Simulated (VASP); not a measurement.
Input of a VASP 6.6.1 run:

The input INCAR:

```
SYSTEM = Rb4Be8B4O12F7
PREC = Accurate
ENCUT = 520
EDIFF = 1E-6
ISMEAR = -1
SIGMA = 0.05
LREAL = Auto
LASPH = .True.
NELM = 60
ALGO = Normal
ISIF = 2
LWAVE = .False.
LCHARG = .False.
GGA = PE
NBANDS = 116
```

Contents of KPOINTS:

```
regular mesh
0
Gamma
  1 1 1
  0 0 0
```

Contents of POSCAR:

```
Rb4Be8B4O12F7
1.0
   -4.5618050000     -2.6337600000      6.9578660000
    4.5618050000     -2.6337600000      6.9578660000
    0.0000000000      5.2675190000      6.9578660000
Rb Be B O F
4 8 4 12 7
Direct
    0.0174069476     -0.0187629457      0.0010685536
    0.4602503992      0.5031720059      0.0263925756
    0.4897374332      0.0290645197      0.4812891670
    0.0230681353      0.4763755432      0.4873100187
    0.2037999210      0.2041287382      0.1917954516
    0.8214388923      0.7895436228      0.8253679406
    0.6548052862      0.6622146340      0.1588061448
    0.2998971984      0.3109016144      0.8182025506
    0.7050146282      0.1765176845      0.6913206281
    0.2726184153      0.8210855243      0.3163260897
    0.2086676731      0.6868336622      0.6941096172
    0.8155188811      0.3238275440      0.2958062497
    0.4969707740      0.4858786734      0.5001196124
   -0.0115117103     -0.0041681259      0.5075260430
    0.0102121399      0.5194184738      0.0090402949
    0.4934348187      0.0020722988      0.0147786512
    0.4769006095      0.6406296597      0.3394969286
    0.6408576906      0.3394638344      0.4919833454
    0.3477072395      0.4961134077      0.6532906797
   -0.0041524613      0.1658460371      0.3627632045
    0.1367501571      0.8525852267      0.5083364598
    0.8389559054     -0.0171964291      0.6532329999
    0.0156192099      0.6540507079      0.8556684547
    0.1674387596      0.3665266207      0.0092902674
    0.8466881354      0.5234388953      0.1701153367
    0.4866571053      0.1425389328      0.8611172275
    0.6561046484      0.8415794769      0.0229976469
    0.3459598395      0.0037488068      0.1632359835
    0.2927015501      0.2414060651      0.2860001592
    0.7476526164      0.7122718845      0.7621217415
    0.2089981002      0.2604251121      0.7417814876
    0.7832723519      0.2651221899      0.7351695567
    0.2191814770      0.7608530303      0.2099424196
    0.3038380099      0.7461848441      0.7532024453
    0.7695284256      0.2914501211      0.1684213872
```

Potentials or basis: VASP PAW PBE potentials, release 64 (Rb_sv, Be, B, O, F).

Command:

```sh
$ cat potpaw_PBE.64/Rb_sv/POTCAR potpaw_PBE.64/Be/POTCAR potpaw_PBE.64/B/POTCAR potpaw_PBE.64/O/POTCAR potpaw_PBE.64/F/POTCAR > POTCAR
$ mpirun -np 1 vasp_gam > vasp.out
```

Problem. Estimate the pressure.

Solution. -0.9 GPa.

Problem. Predict the largest force.

Solution. 3.043 eV/Å.

Problem. Predict the band gap on the k mesh.

Solution. None (metal or under the smearing width).

Forces in eV/Å, atoms in the order of the input:
```
Rb   0.530 -0.395 -0.073
Rb  -0.338 -0.474 -0.016
Rb  -0.652  0.526  0.483
Rb   0.288  0.359  0.125
Be  -0.221  1.299 -0.079
Be   1.055 -0.689 -0.388
Be  -0.105  2.095  0.974
Be  -0.139 -0.422  0.040
Be   0.921  0.021 -0.994
Be  -1.237 -0.824  0.230
Be   0.105 -0.261 -0.581
Be  -0.457  0.786  0.290
B    2.502 -0.733 -0.501
B    1.997 -1.787  0.752
B   -1.138  2.666 -0.070
B   -1.700 -0.060 -0.248
O   -0.791 -0.208  0.323
O   -2.129  0.076  0.144
O   -0.084  0.235  0.209
O   -0.540  0.226 -0.626
O   -3.008 -0.447 -0.111
O    1.397  0.893  0.757
O    1.464 -1.345  0.221
O    0.572  0.888  0.013
O   -1.298 -1.752  0.211
O   -0.288 -1.875  0.565
O    1.898 -1.842 -0.328
O    0.671  1.417 -0.241
F    0.804 -0.446 -0.220
F   -0.217  0.504 -0.734
F   -0.228  0.422 -0.289
F   -0.071  0.338  0.378
F    0.183  0.509  0.144
F    0.478 -0.095  0.571
F   -0.222  0.397 -0.930
```

Caveat: an odd number of electrons without spin polarisation forces a metal; a magnetic or distorted state may lie lower.

The PBE single point behind this (35 atoms in its input) needed 2 min of wall time on one MPI rank of Intel Xeon Platinum 8488C (Sapphire Rapids). The host was shared with other jobs.
